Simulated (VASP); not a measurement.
# Bi2S2O (P4/nmm) in VASP: single point with PBEsol

Aim: the single point of Bi2S2O with PBEsol.

All numbers are computed with VASP 6.6.1; they aren't measurements. Logs are shortened: lines on timing, memory, paths and dates and some standing lists are left out, and cuts for length are marked.

**1. The cell of the first run**

The structure is tetragonal, space group P4/nmm (No. 129). The conventional cell has a = 3.954 Å, b = 3.954 Å, c = 14.051 Å, α = 90.00°, β = 90.00°, γ = 90.00°. Within 3.3 Å of Bi (site symmetry 4mm) lie 5 S at 2.52 to 2.82 Å. Within 3.1 Å of Bi (site symmetry 4mm) lie 4 O at 2.34 Å. S (site symmetry 4mm) has 5 Bi at 2.82 to 3.36 Å within 3.7 Å. S (site symmetry 4mm) has 5 Bi at 2.52 to 3.12 Å and 4 O at 3.29 Å within 3.3 Å. O (site symmetry -4m2) has 4 Bi at 2.34 Å and 4 O at 2.80 Å within 3.1 Å.

**2. Single point, PBEsol**

Contents of INCAR:

```
  ALGO = Normal
  EDIFF = 1E-7
  ENCUT = 520
  GGA = PS
  ISIF = 2
  ISMEAR = 0
  LASPH = True
  LCHARG = False
  LREAL = False
  LUSENCCL = False
  LWAVE = False
  NBANDS = 59
  NELM = 80
  PREC = Accurate
  SIGMA = 0.01
```

Contents of KPOINTS:

```
k-points
0
Gamma
  4 4 1
```

Contents of POSCAR:

```
Bi2S2O
1.0
    3.9541013900      0.0000000000      0.0000000000
    0.0000000000      3.9541013900      0.0000000000
    0.0000000000      0.0000000000     14.0505795800
Bi S O
4 4 2
Direct
    0.0000000000      0.5000000000      0.8664958300
    0.5000000000      0.0000000000      0.1335041700
    0.5000000000      0.0000000000      0.5890931400
    0.0000000000      0.5000000000      0.4109068600
    0.5000000000      0.0000000000      0.8943134100
    0.0000000000      0.5000000000      0.1056865900
    0.0000000000      0.5000000000      0.6874875200
    0.5000000000      0.0000000000      0.3125124800
    0.0000000000      0.0000000000      0.5000000000
    0.5000000000      0.5000000000      0.5000000000
```

Potentials or basis: VASP PAW PBE potentials, release 64 (Bi_d, S, O).

The run is started by

```bash
$ cat potpaw_PBE.64/Bi_d/POTCAR potpaw_PBE.64/S/POTCAR potpaw_PBE.64/O/POTCAR > POTCAR
$ mpirun -np 1 vasp_std > vasp.out
```

OUTCAR:

```text
EDIFF = 1E-7
   ENCUT = 520
   GGA = PS
   ISIF = 2
   ISMEAR = 0
   LASPH = True
   LREAL = False
   NELM = 80
   PREC = Accurate

 ion  position               nearest neighbor table
   1  0.000  0.500  0.866-   7 2.52   5 2.82   5 2.82   5 2.82   5 2.82
   2  0.500  0.000  0.134-   8 2.52   6 2.82   6 2.82   6 2.82   6 2.82
   3  0.500  0.000  0.589-   9 2.34  10 2.34  10 2.34   9 2.34   7 3.12   7 3.12   7 3.12   7 3.12
                             4 3.75   4 3.75   4 3.75   4 3.75
   4  0.000  0.500  0.411-   9 2.34  10 2.34   9 2.34  10 2.34   8 3.12   8 3.12   8 3.12   8 3.12
                             3 3.75   3 3.75   3 3.75   3 3.75
   5  0.500  0.000  0.894-   1 2.82   1 2.82   1 2.82   1 2.82
   6  0.000  0.500  0.106-   2 2.82   2 2.82   2 2.82   2 2.82
   7  0.000  0.500  0.687-   1 2.52   3 3.12   3 3.12   3 3.12   3 3.12
   8  0.500  0.000  0.313-   2 2.52   4 3.12   4 3.12   4 3.12   4 3.12
   9  0.000  0.000  0.500-   3 2.34   4 2.34   4 2.34   3 2.34
  10  0.500  0.500  0.500-   3 2.34   4 2.34   3 2.34   4 2.34

  LATTYP: Found a simple tetragonal cell.
 ALAT       =     3.9541013900
 C/A-ratio  =     3.5534191449

  Lattice vectors:

 A1 = (   3.9541013900,   0.0000000000,   0.0000000000)
 A2 = (   0.0000000000,   3.9541013900,   0.0000000000)
 A3 = (   0.0000000000,   0.0000000000,  14.0505795800)

Analysis of symmetry for initial positions (statically):
=====================================================================
 Subroutine PRICEL returns:
 Original cell was already a primitive cell.

 Routine SETGRP: Setting up the symmetry group for a
 simple tetragonal supercell.

 Subroutine GETGRP returns: Found 16 space group operations
 (whereof  8 operations were pure point group operations)
 out of a pool of 16 trial point group operations.

The static configuration has the point symmetry D_2d.
 The point group associated with its full space group is D_4h.

Analysis of symmetry for dynamics (positions and initial velocities):
=====================================================================
 Subroutine PRICEL returns:
 Original cell was already a primitive cell.

 Routine SETGRP: Setting up the symmetry group for a
 simple tetragonal supercell.

 Subroutine GETGRP returns: Found 16 space group operations
 (whereof  8 operations were pure point group operations)
 out of a pool of 16 trial point group operations.

The dynamic configuration has the point symmetry D_2d.
 The point group associated with its full space group is D_4h.

 Subroutine INISYM returns: Found 16 space group operations
 (whereof  8 operations are pure point group operations),
 and found     1 'primitive' translations

----------------------------------------------------------------------------------------

                                     Primitive cell

  volume of cell :     219.6797

  direct lattice vectors                    reciprocal lattice vectors
     3.954101390  0.000000000  0.000000000     0.252901962  0.000000000  0.000000000
     0.000000000  3.954101390  0.000000000     0.000000000  0.252901962  0.000000000
     0.000000000  0.000000000 14.050579580     0.000000000  0.000000000  0.071171441

  length of vectors
     3.954101390  3.954101390 14.050579580     0.252901962  0.252901962  0.071171441

  position of ions in fractional coordinates (direct lattice)
     0.000000000  0.500000000  0.866495830
     0.500000000  0.000000000  0.133504170
     0.500000000  0.000000000  0.589093140
     0.000000000  0.500000000  0.410906860
     0.500000000  0.000000000  0.894313410
     0.000000000  0.500000000  0.105686590
     0.000000000  0.500000000  0.687487520
     0.500000000  0.000000000  0.312512480
     0.000000000  0.000000000  0.500000000
     0.500000000  0.500000000  0.500000000

  ion indices of the primitive-cell ions
   primitive index   ion index
                 1           1
                 2           2
                 3           3
                 4           4
                 5           5
                 6           6
                 7           7
                 8           8
                 9           9
                10          10

----------------------------------------------------------------------------------------

 KPOINTS: k-points

Automatic generation of k-mesh.
 Grid dimensions read from file:
 generate k-points for:    4    4    1

 Generating k-lattice:

  Cartesian coordinates                     Fractional coordinates (reciprocal lattice)
     0.063225491  0.000000000  0.000000000     0.250000000  0.000000000  0.000000000
     0.000000000  0.063225491  0.000000000     0.000000000  0.250000000  0.000000000
     0.000000000  0.000000000  0.071171441     0.000000000  0.000000000  1.000000000

  Length of vectors
     0.063225491  0.063225491  0.071171441

  Shift w.r.t. Gamma in fractional coordinates (k-lattice)
     0.000000000  0.000000000  0.000000000

 Subroutine IBZKPT returns following result:
 ===========================================

 Found      6 irreducible k-points:

 Following reciprocal coordinates:
            Coordinates               Weight
  0.000000  0.000000  0.000000      1.000000
  0.250000  0.000000  0.000000      4.000000
  0.500000  0.000000  0.000000      2.000000
  0.250000  0.250000  0.000000      4.000000
  0.500000  0.250000  0.000000      4.000000
  0.500000  0.500000  0.000000      1.000000
   k-points           NKPTS =      6   k-points in BZ     NKDIM =      6   number of bands    NBANDS=     59
   number of dos      NEDOS =    301   number of ions     NIONS =     10
   total plane-waves  NPLWV =  97200
   dimension x,y,z NGX =    30 NGY =   30 NGZ =  108
   dimension x,y,z NGXF=    60 NGYF=   60 NGZF=  216
   ions per type =               4   4   2
   NGX,Y,Z   is equivalent  to a cutoff of  12.61, 12.61, 12.78 a.u.
   NGXF,Y,Z  is equivalent  to a cutoff of  25.23, 25.23, 25.56 a.u.
 SYSTEM =  unknown system
   PREC   = accura    normal or accurate (medium, high low for compatibility)
   ISTART =      0    job   : 0-new  1-cont  2-samecut
   ICHARG =      2    charge: 1-file 2-atom 10-const
   ISPIN  =      1    spin polarized calculation?
   LNONCOLLINEAR =      F non collinear calculations
   LSORBIT =      F    spin-orbit coupling
   LASPH  =      T    aspherical Exc in radial PAW
   ENCUT  =  520.0 eV  38.22 Ry    6.18 a.u.   7.35  7.35 26.12*2*pi/ulx,y,z
   NELM   =     80;   NELMIN=  2; NELMDL= -5     # of ELM steps
   EDIFF  = 0.1E-06   stopping-criterion for ELM
   LREAL  =      F    real-space projection
   EDIFFG = 0.1E-05   stopping-criterion for IOM
   NSW    =      0    number of steps for IOM
   IBRION =     -1    ionic relax: 0-MD 1-quasi-New 2-CG
   NFREE  =      0    steps in history (QN), initial steepest desc. (CG)
   ISIF   =      2    stress and relaxation
   ISYM   =      2    0-nonsym 1-usesym 2-fastsym
   POTIM  = 0.5000    time-step for ionic-motion
   TEBEG  =    0.0;   TEEND  =   0.0 temperature during run
   PSTRESS=    0.0 pullay stress
   NELECT =      96.0000    total number of electrons
   NUPDOWN=      -1.0000    fix difference up-down
   EMIN   =  10.00;   EMAX   =-10.00  energy-range for DOS
   EFERMI =   0.00;   METHOD = LEGACY
   ISMEAR =     0;   SIGMA  =   0.01  broadening in eV -4-tet -1-fermi 0-gaus
   EFERMI_NEDOS =   21; number of points for ismear=-14 and -15
   IALGO  =     38    algorithm
   IMIX   =      4    mixing-type and parameters
     AMIX     =   0.40;   BMIX     =  1.00
     AMIX_MAG =   1.60;   BMIX_MAG =  1.00
  volume/ion in A,a.u.               =      21.97       148.25
  Fermi-wavevector in a.u.,A,eV,Ry     =   1.242325  2.347654 20.998850  1.543372
  Thomas-Fermi vector in A             =   2.376685
   LORBIT       =      0    0 simple, 1 ext, 2 COOP (PROOUT), +10 PAW based schemes
   GGA     = PS    functional components
   LHFCALC =     F    Hartree Fock is set to
   AEXX    =    0.0000 exact exchange contribution
   IVDW    =     0    specifies the selected vdW correction
   LEPSILON=     F    determine dielectric tensor
   LRPA    =     F    only Hartree local field effects (RPA)
 non-spin polarized calculation
 Gauss-broadening in eV      SIGMA  =   0.01
  energy-cutoff  :      520.00
  volume of cell :      219.68
 maximum number of plane-waves:      5946
 NGX is ok and might be reduce to    30
   NGX = 15   NGY = 15   NGZ = 53

 number of electron      96.0000012 magnetization

 Free energy of the ion-electron system (eV)
  ---------------------------------------------------
  ext. energy  EPLUGINS =         0.00000000
  ---------------------------------------------------
  free energy    TOTEN  =       -52.15949520 eV

  energy without entropy =      -52.15949520  energy(sigma->0) =      -52.15949520

 E-fermi :   5.6659     XC(G=0): -10.1815

 val. band max:        5.6002183620   @ k =   0.5000   0.0000   0.0000
 cond. band min:       6.5340738779   @ k =   0.5000   0.0000   0.0000
 fundamental gap:      0.9338555160
 Fermi energy:         5.6659077244

 k-point     1 :       0.0000    0.0000    0.0000
  band No.  band energies     occupation
      1     -17.1650      2.00000
      2     -17.1642      2.00000
      3     -17.1240      2.00000
      4     -17.1234      2.00000
      5     -17.1083      2.00000
      6     -17.1049      2.00000
[... 51 lines left out ...]
     58      10.5022      0.00000
     59      10.9244      0.00000

 k-point     2 :       0.2500    0.0000    0.0000
  band No.  band energies     occupation
      1     -17.1510      2.00000
      2     -17.1503      2.00000
      3     -17.1337      2.00000
      4     -17.1333      2.00000
      5     -17.0961      2.00000
      6     -17.0935      2.00000
[... 51 lines left out ...]
     58      10.2114      0.00000
     59      10.4809      0.00000

 k-point     3 :       0.5000    0.0000    0.0000
  band No.  band energies     occupation
      1     -17.1433      2.00000
      2     -17.1433      2.00000
      3     -17.1405      2.00000
      4     -17.1405      2.00000
      5     -17.0793      2.00000
      6     -17.0793      2.00000
[... 51 lines left out ...]
     58       9.7793      0.00000
     59      10.4180      0.00000

 k-point     4 :       0.2500    0.2500    0.0000
  band No.  band energies     occupation
      1     -17.1476      2.00000
      2     -17.1476      2.00000
      3     -17.1327      2.00000
      4     -17.1323      2.00000
      5     -17.0888      2.00000
      6     -17.0872      2.00000
[... 51 lines left out ...]
     58      10.8187      0.00000
     59      10.9285      0.00000

 k-point     5 :       0.5000    0.2500    0.0000
  band No.  band energies     occupation
      1     -17.1613      2.00000
      2     -17.1613      2.00000
      3     -17.1188      2.00000
      4     -17.1188      2.00000
      5     -17.0770      2.00000
      6     -17.0770      2.00000
[... 51 lines left out ...]
     58      10.6001      0.00000
     59      11.3788      0.00000

 k-point     6 :       0.5000    0.5000    0.0000
  band No.  band energies     occupation
      1     -17.1789      2.00000
      2     -17.1789      2.00000
      3     -17.0994      2.00000
      4     -17.0994      2.00000
      5     -17.0722      2.00000
      6     -17.0722      2.00000
[... 51 lines left out ...]
     58      10.5253      0.00000
     59      11.9537      0.00000

------------------------ aborting loop because EDIFF is reached ----------------------------------------

  FORCE on cell =-STRESS in cart. coord.  units (eV):
  Direction    XX          YY          ZZ          XY          YZ          ZX
  --------------------------------------------------------------------------------------
  -------------------------------------------------------------------------------------
  Total       -1.9073236     -1.9073236     -1.5643299      0.0000000      0.0000000     -0.0000000
  in kB      -13.9105763    -13.9105763    -11.4090394      0.0000000      0.0000000     -0.0000000
  external PRESSURE =     -13.0767307 kB  Pullay stress =       0.0000000 kB

 VOLUME and BASIS-vectors are now :
 -----------------------------------------------------------------------------
  energy-cutoff  :      520.00
  volume of cell :      219.68
      direct lattice vectors                 reciprocal lattice vectors
     3.954101390  0.000000000  0.000000000     0.252901962  0.000000000  0.000000000
     0.000000000  3.954101390  0.000000000     0.000000000  0.252901962  0.000000000
     0.000000000  0.000000000 14.050579580     0.000000000  0.000000000  0.071171441

 POSITION                                       TOTAL-FORCE (eV/Angst)
 -----------------------------------------------------------------------------------
      0.00000      1.97705     12.17477        -0.000000     -0.000000      0.049737
      1.97705      0.00000      1.87581         0.000000      0.000000     -0.049737
      1.97705      0.00000      8.27710         0.000000      0.000000      0.203958
      0.00000      1.97705      5.77348        -0.000000      0.000000     -0.203958
      1.97705      0.00000     12.56562        -0.000000     -0.000000      0.091699
      0.00000      1.97705      1.48496        -0.000000      0.000000     -0.091699
      0.00000      1.97705      9.65960        -0.000000     -0.000000     -0.162239
      1.97705      0.00000      4.39098        -0.000000     -0.000000      0.162239
      0.00000      0.00000      7.02529        -0.000000      0.000000      0.000000
      1.97705      1.97705      7.02529         0.000000     -0.000000      0.000000
 -----------------------------------------------------------------------------------
    total drift:                                0.000000     -0.000000      0.000000

  FREE ENERGIE OF THE ION-ELECTRON SYSTEM (eV)
  ---------------------------------------------------
  free  energy   TOTEN  =       -52.1594952017 eV

  energy  without entropy=      -52.1594952017  energy(sigma->0) =      -52.15949520
```

It took 45 s on 1 × NVIDIA H100 80GB with 1 thread of AMD EPYC 7R13 (Zen 3), shared host; peak memory 1.4 GiB.

What came out:

```
Free energy            : -52.1595 eV
Pressure               : -1.3 GPa
Largest force          : 0.204 eV/Å
Band gap on the k mesh : 0.93 eV, direct
```

Forces in eV/Å, atoms in the order of the input:
```
Bi   0.000  0.000  0.050
Bi   0.000  0.000 -0.050
Bi   0.000  0.000  0.204
Bi   0.000  0.000 -0.204
S    0.000  0.000  0.092
S    0.000  0.000 -0.092
S    0.000  0.000 -0.162
S    0.000  0.000  0.162
O    0.000  0.000  0.000
O    0.000  0.000  0.000
```

Caveat: the k points lie up to 0.45 Å⁻¹ apart; the PAW data sets were made with another functional, which shifts forces and pressure a little; spin-orbit coupling is left out, which moves the levels of the heavy elements; this functional lacks dispersion, which binds the layers, so the pressure and a relaxed spacing across them are unreliable.
